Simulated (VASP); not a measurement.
# Mg7Sc (Fm-3m) in VASP: further runs

The runs below take Mg7Sc through single point, with r2SCAN.

Program: VASP 6.6.1. These are calculated values, not measurements. Logs are shortened: lines on timing, memory, paths and dates and some standing lists are left out, and cuts for length are marked.

### Step 1. The crystal as given

Symmetry: Fm-3m, No. 225, cubic system. The conventional cell has a = 9.015 Å, b = 9.015 Å, c = 9.015 Å, α = 90.00°, β = 90.00°, γ = 90.00°. Mg (site symmetry m-3m) has 12 Mg at 3.19 Å as nearest neighbours. Around Mg (site symmetry mmm) lie 10 Mg at 3.19 Å and 2 Sc at 3.19 Å. Around Sc (site symmetry m-3m) lie 12 Mg at 3.19 Å.

The cell comes from a database or a generator and needn't be the stable form of this composition.

### Step 2. Single point, r2SCAN

POSCAR reads:

```
Mg7Sc
1.0
    0.0000000000      4.5076700000      4.5076700000
    4.5076700000      0.0000000000      4.5076700000
    4.5076700000      4.5076700000      0.0000000000
Mg Sc
7 1
Direct
    0.5000000000      0.5000000000      0.5000000000
    0.0000000000      0.0000000000      0.5000000000
    0.5000000000      0.0000000000      0.5000000000
    0.0000000000      0.5000000000      0.5000000000
    0.5000000000      0.5000000000      0.0000000000
    0.0000000000      0.5000000000      0.0000000000
    0.5000000000      0.0000000000      0.0000000000
    0.0000000000      0.0000000000      0.0000000000
```

INCAR.step1 reads:

```
SYSTEM = Mg7Sc
PREC     = Accurate       ! precision mode
ENCUT    = 520            ! plane-wave cutoff, eV
ISMEAR   = 1              ! smearing method
SIGMA    = 0.1            ! smearing width, eV
LREAL    = .FALSE.        ! projectors in reciprocal space
LASPH    = .TRUE.         ! aspherical terms in the spheres
NELM     = 100            ! most SCF steps
NBANDS   = 22             ! bands
GGA      = PE             ! functional
ALGO     = Normal         ! electronic algorithm
EDIFF    = 1E-4           ! SCF threshold, eV
LWAVE    = .TRUE.         ! write WAVECAR
LCHARG   = .FALSE.        ! write CHGCAR
```

INCAR.step2 reads:

```
SYSTEM = Mg7Sc
PREC     = Accurate       ! precision mode
ENCUT    = 520            ! plane-wave cutoff, eV
EDIFF    = 1E-6           ! SCF threshold, eV
ISMEAR   = 1              ! smearing method
SIGMA    = 0.1            ! smearing width, eV
LREAL    = .FALSE.        ! projectors in reciprocal space
LASPH    = .TRUE.         ! aspherical terms in the spheres
NELM     = 100            ! most SCF steps
ALGO     = Normal         ! electronic algorithm
ISIF     = 2              ! what is computed and relaxed
LWAVE    = .FALSE.        ! write WAVECAR
LCHARG   = .FALSE.        ! write CHGCAR
METAGGA  = R2SCAN         ! meta-GGA
LMIXTAU  = .TRUE.       
NBANDS   = 22             ! bands
ISTART   = 1
```

KPOINTS reads:

```
Automatic mesh
0
G
  6 6 6
  0 0 0
```

Potentials or basis: VASP PAW PBE potentials, release 64 (Mg, Sc_sv).

On the command line:

```console
cat potpaw_PBE.64/Mg/POTCAR potpaw_PBE.64/Sc_sv/POTCAR > POTCAR
cp INCAR.step1 INCAR
mpirun -np 1 vasp_std > vasp.out
cp INCAR.step2 INCAR
mpirun -np 1 vasp_std > vasp.out
```

OUTCAR:

```text
SYSTEM = Mg7Sc
   PREC = Accurate
   ENCUT = 520
   EDIFF = 1E-6
   ISMEAR = 1
   LREAL = .FALSE.
   LASPH = .TRUE.
   NELM = 100
   ISIF = 2
   METAGGA = R2SCAN
   ISTART = 1

 ion  position               nearest neighbor table
   1  0.500  0.500  0.500-   3 3.19   4 3.19   5 3.19   5 3.19   6 3.19   7 3.19   2 3.19   3 3.19
                             7 3.19   2 3.19   4 3.19   6 3.19
   2  0.000  0.000  0.500-   3 3.19   4 3.19   8 3.19   6 3.19   7 3.19   8 3.19   1 3.19   4 3.19
                             6 3.19   1 3.19   3 3.19   7 3.19
   3  0.500  0.000  0.500-   1 3.19   2 3.19   7 3.19   5 3.19   7 3.19   8 3.19   1 3.19   4 3.19
                             5 3.19   2 3.19   4 3.19   8 3.19
   4  0.000  0.500  0.500-   1 3.19   2 3.19   6 3.19   5 3.19   6 3.19   8 3.19   2 3.19   3 3.19
                             8 3.19   1 3.19   3 3.19   5 3.19
   5  0.500  0.500  0.000-   1 3.19   6 3.19   7 3.19   1 3.19   3 3.19   4 3.19   3 3.19   7 3.19
                             8 3.19   4 3.19   6 3.19   8 3.19
   6  0.000  0.500  0.000-   4 3.19   5 3.19   8 3.19   1 3.19   2 3.19   4 3.19   2 3.19   7 3.19
                             8 3.19   1 3.19   5 3.19   7 3.19
   7  0.500  0.000  0.000-   3 3.19   5 3.19   8 3.19   1 3.19   2 3.19   3 3.19   1 3.19   5 3.19
                             6 3.19   2 3.19   6 3.19   8 3.19
   8  0.000  0.000  0.000-   2 3.19   6 3.19   7 3.19   2 3.19   3 3.19   4 3.19   4 3.19   5 3.19
                             6 3.19   3 3.19   5 3.19   7 3.19

  LATTYP: Found a face centered cubic cell.
 ALAT       =     9.0153400000

  Lattice vectors:

 A1 = (   0.0000000000,   4.5076700000,   4.5076700000)
 A2 = (   4.5076700000,   0.0000000000,   4.5076700000)
 A3 = (   4.5076700000,   4.5076700000,   0.0000000000)

Analysis of symmetry for initial positions (statically):
=====================================================================
 Subroutine PRICEL returns:
 Original cell was already a primitive cell.

 Routine SETGRP: Setting up the symmetry group for a
 face centered cubic supercell.

 Subroutine GETGRP returns: Found 48 space group operations
 (whereof 48 operations were pure point group operations)
 out of a pool of 48 trial point group operations.

The static configuration has the point symmetry O_h .

Analysis of symmetry for dynamics (positions and initial velocities):
=====================================================================
 Subroutine PRICEL returns:
 Original cell was already a primitive cell.

 Routine SETGRP: Setting up the symmetry group for a
 face centered cubic supercell.

 Subroutine GETGRP returns: Found 48 space group operations
 (whereof 48 operations were pure point group operations)
 out of a pool of 48 trial point group operations.

The dynamic configuration has the point symmetry O_h .

 Subroutine INISYM returns: Found 48 space group operations
 (whereof 48 operations are pure point group operations),
 and found     1 'primitive' translations

----------------------------------------------------------------------------------------

                                     Primitive cell

  volume of cell :     183.1835

  direct lattice vectors                    reciprocal lattice vectors
     0.000000000  4.507670000  4.507670000    -0.110922051  0.110922051  0.110922051
     4.507670000  0.000000000  4.507670000     0.110922051 -0.110922051  0.110922051
     4.507670000  4.507670000  0.000000000     0.110922051  0.110922051 -0.110922051

  length of vectors
     6.374808049  6.374808049  6.374808049     0.192122627  0.192122627  0.192122627

  position of ions in fractional coordinates (direct lattice)
     0.500000000  0.500000000  0.500000000
     0.000000000  0.000000000  0.500000000
     0.500000000  0.000000000  0.500000000
     0.000000000  0.500000000  0.500000000
     0.500000000  0.500000000  0.000000000
     0.000000000  0.500000000  0.000000000
     0.500000000  0.000000000  0.000000000
     0.000000000  0.000000000  0.000000000

  ion indices of the primitive-cell ions
   primitive index   ion index
                 1           1
                 2           2
                 3           3
                 4           4
                 5           5
                 6           6
                 7           7
                 8           8

----------------------------------------------------------------------------------------

 KPOINTS: Automatic mesh

Automatic generation of k-mesh.
 Grid dimensions read from file:
 generate k-points for:    6    6    6

 Generating k-lattice:

  Cartesian coordinates                     Fractional coordinates (reciprocal lattice)
    -0.018487008  0.018487008  0.018487008     0.166666667  0.000000000  0.000000000
     0.018487008 -0.018487008  0.018487008     0.000000000  0.166666667  0.000000000
     0.018487008  0.018487008 -0.018487008     0.000000000  0.000000000  0.166666667

  Length of vectors
     0.032020438  0.032020438  0.032020438

  Shift w.r.t. Gamma in fractional coordinates (k-lattice)
     0.000000000  0.000000000  0.000000000

 Subroutine IBZKPT returns following result:
 ===========================================

 Found     16 irreducible k-points:

 Following reciprocal coordinates:
            Coordinates               Weight
  0.000000  0.000000  0.000000      1.000000
  0.166667  0.000000  0.000000      8.000000
  0.333333  0.000000  0.000000      8.000000
  0.500000  0.000000  0.000000      4.000000
  0.166667  0.166667  0.000000      6.000000
  0.333333  0.166667  0.000000     24.000000
[... 8 lines left out ...]
 -0.333333  0.333333  0.166667     24.000000
 -0.333333  0.500000  0.166667     12.000000
   k-points           NKPTS =     16   k-points in BZ     NKDIM =     16   number of bands    NBANDS=     22
   number of dos      NEDOS =    301   number of ions     NIONS =      8
   total plane-waves  NPLWV = 110592
   dimension x,y,z NGX =    48 NGY =   48 NGZ =   48
   dimension x,y,z NGXF=    96 NGYF=   96 NGZF=   96
   ions per type =               7   1
   NGX,Y,Z   is equivalent  to a cutoff of  12.52, 12.52, 12.52 a.u.
   NGXF,Y,Z  is equivalent  to a cutoff of  25.04, 25.04, 25.04 a.u.
 SYSTEM =  Mg7Sc
   PREC   = accura    normal or accurate (medium, high low for compatibility)
   ISTART =      1    job   : 0-new  1-cont  2-samecut
   ICHARG =      0    charge: 1-file 2-atom 10-const
   ISPIN  =      1    spin polarized calculation?
   LNONCOLLINEAR =      F non collinear calculations
   LSORBIT =      F    spin-orbit coupling
   LASPH  =      T    aspherical Exc in radial PAW
   ENCUT  =  520.0 eV  38.22 Ry    6.18 a.u.  11.85 11.85 11.85*2*pi/ulx,y,z
   NELM   =    100;   NELMIN=  2; NELMDL=  0     # of ELM steps
   EDIFF  = 0.1E-05   stopping-criterion for ELM
   LREAL  =      F    real-space projection
   EDIFFG = 0.1E-04   stopping-criterion for IOM
   NSW    =      0    number of steps for IOM
   IBRION =     -1    ionic relax: 0-MD 1-quasi-New 2-CG
   NFREE  =      0    steps in history (QN), initial steepest desc. (CG)
   ISIF   =      2    stress and relaxation
   ISYM   =      2    0-nonsym 1-usesym 2-fastsym
   POTIM  = 0.5000    time-step for ionic-motion
   TEBEG  =    0.0;   TEEND  =   0.0 temperature during run
   PSTRESS=    0.0 pullay stress
   NELECT =      25.0000    total number of electrons
   NUPDOWN=      -1.0000    fix difference up-down
   EMIN   =  10.00;   EMAX   =-10.00  energy-range for DOS
   EFERMI =   0.00;   METHOD = LEGACY
   ISMEAR =     1;   SIGMA  =   0.10  broadening in eV -4-tet -1-fermi 0-gaus
   EFERMI_NEDOS =   21; number of points for ismear=-14 and -15
   IALGO  =     38    algorithm
   IMIX   =      4    mixing-type and parameters
     AMIX     =   0.40;   BMIX     =  1.00
     AMIX_MAG =   1.60;   BMIX_MAG =  1.00
  volume/ion in A,a.u.               =      22.90       154.52
  Fermi-wavevector in a.u.,A,eV,Ry     =   0.842868  1.592789  9.665931  0.710426
  Thomas-Fermi vector in A             =   1.957643
   LORBIT       =      0    0 simple, 1 ext, 2 COOP (PROOUT), +10 PAW based schemes
   METAGGA = R2SCAN    functional components
   LHFCALC =     F    Hartree Fock is set to
   AEXX    =    0.0000 exact exchange contribution
   IVDW    =     0    specifies the selected vdW correction
   LEPSILON=     F    determine dielectric tensor
   LRPA    =     F    only Hartree local field effects (RPA)
 non-spin polarized calculation
 Methfessel and Paxton  Order N= 1 SIGMA  =   0.10
  energy-cutoff  :      520.00
  volume of cell :      183.18
 maximum number of plane-waves:      4957
   NGX = 23   NGY = 23   NGZ = 23

 number of electron      25.0000001 magnetization

 Free energy of the ion-electron system (eV)
  ---------------------------------------------------
  ext. energy  EPLUGINS =         0.00000000
  ---------------------------------------------------
  free energy    TOTEN  =       -40.30775851 eV

  energy without entropy =      -40.30397716  energy(sigma->0) =      -40.30649806

 E-fermi :   2.6893     XC(G=0):  -9.2894

 val. band max:        2.6877105142   @ k =   0.1667   0.1667   0.0000
 cond. band min:       2.7155177249   @ k =   0.5000   0.3333   0.1667
 fundamental gap:      0.0278072107
 Fermi energy:         2.6893107381

 k-point     1 :       0.0000    0.0000    0.0000
  band No.  band energies     occupation
      1     -49.2703      2.00000
      2     -26.9273      2.00000
      3     -26.9273      2.00000
      4     -26.9272      2.00000
      5      -4.3790      2.00000
      6       0.9626      2.00000
[... 14 lines left out ...]
     21       5.2455      0.00000
     22       5.2455      0.00000

 k-point     2 :       0.1667    0.0000    0.0000
  band No.  band energies     occupation
      1     -49.2703      2.00000
      2     -26.9274      2.00000
      3     -26.9273      2.00000
      4     -26.9272      2.00000
      5      -4.2119      2.00000
      6      -0.4105      2.00000
[... 14 lines left out ...]
     21       5.2124      0.00000
     22       5.6863      0.00000

 k-point     3 :       0.3333    0.0000    0.0000
  band No.  band energies     occupation
      1     -49.2703      2.00000
      2     -26.9275      2.00000
      3     -26.9273      2.00000
      4     -26.9272      2.00000
      5      -3.7154      2.00000
      6      -1.7770      2.00000
[... 14 lines left out ...]
     21       6.1575      0.00000
     22       6.4525      0.00000
[... 276 lines left out ...]
 k-point    15 :      -0.3333    0.3333    0.1667
  band No.  band energies     occupation
      1     -49.2703      2.00000
      2     -26.9276      2.00000
      3     -26.9275      2.00000
      4     -26.9274      2.00000
      5      -2.5684      2.00000
      6      -2.3746      2.00000
[... 14 lines left out ...]
     21       6.2994      0.00000
     22       7.0808      0.00000

 k-point    16 :      -0.3333    0.5000    0.1667
  band No.  band energies     occupation
      1     -49.2703      2.00000
      2     -26.9276      2.00000
      3     -26.9275      2.00000
      4     -26.9274      2.00000
      5      -2.2495      2.00000
      6      -2.2149      2.00000
[... 14 lines left out ...]
     21       6.3443      0.00000
     22       6.6255      0.00000

------------------------ aborting loop because EDIFF is reached ----------------------------------------

  FORCE on cell =-STRESS in cart. coord.  units (eV):
  Direction    XX          YY          ZZ          XY          YZ          ZX
  --------------------------------------------------------------------------------------
  -------------------------------------------------------------------------------------
  Total        0.0873392      0.0873392      0.0873392      0.0000000      0.0000000     -0.0000000
  in kB        0.7638949      0.7638949      0.7638949      0.0000000      0.0000000     -0.0000000
  external PRESSURE =       0.7638949 kB  Pullay stress =       0.0000000 kB

 VOLUME and BASIS-vectors are now :
 -----------------------------------------------------------------------------
  energy-cutoff  :      520.00
  volume of cell :      183.18
      direct lattice vectors                 reciprocal lattice vectors
     0.000000000  4.507670000  4.507670000    -0.110922051  0.110922051  0.110922051
     4.507670000  0.000000000  4.507670000     0.110922051 -0.110922051  0.110922051
     4.507670000  4.507670000  0.000000000     0.110922051  0.110922051 -0.110922051

 POSITION                                       TOTAL-FORCE (eV/Angst)
 -----------------------------------------------------------------------------------
      4.50767      4.50767      4.50767         0.000000      0.000000      0.000000
      2.25384      2.25384      0.00000         0.000000      0.000000      0.000000
      2.25384      4.50767      2.25384         0.000000      0.000000      0.000000
      4.50767      2.25384      2.25384        -0.000000     -0.000000      0.000000
      2.25384      2.25384      4.50767         0.000000      0.000000      0.000000
      2.25384      0.00000      2.25384        -0.000000      0.000000      0.000000
      0.00000      2.25384      2.25384         0.000000     -0.000000     -0.000000
      0.00000      0.00000      0.00000         0.000000      0.000000     -0.000000
 -----------------------------------------------------------------------------------
    total drift:                                0.000000     -0.000000     -0.000000

  FREE ENERGIE OF THE ION-ELECTRON SYSTEM (eV)
  ---------------------------------------------------
  free  energy   TOTEN  =       -40.3077585070 eV

  energy  without entropy=      -40.3039771591  energy(sigma->0) =      -40.30649806
```

Run time: 2.8 min. Hardware: 1 thread of Intel Xeon Platinum 8559C (Emerald Rapids), shared host; peak memory 0.37 GiB.

What came out:

```
Free energy            : -40.3078 eV
Pressure               : 0.1 GPa
Band gap on the k mesh : none (metal or under the smearing width)
```

Caveat: the PAW data sets were made with another functional, which shifts forces and pressure a little.

(Part 1 of 2 ends here.)
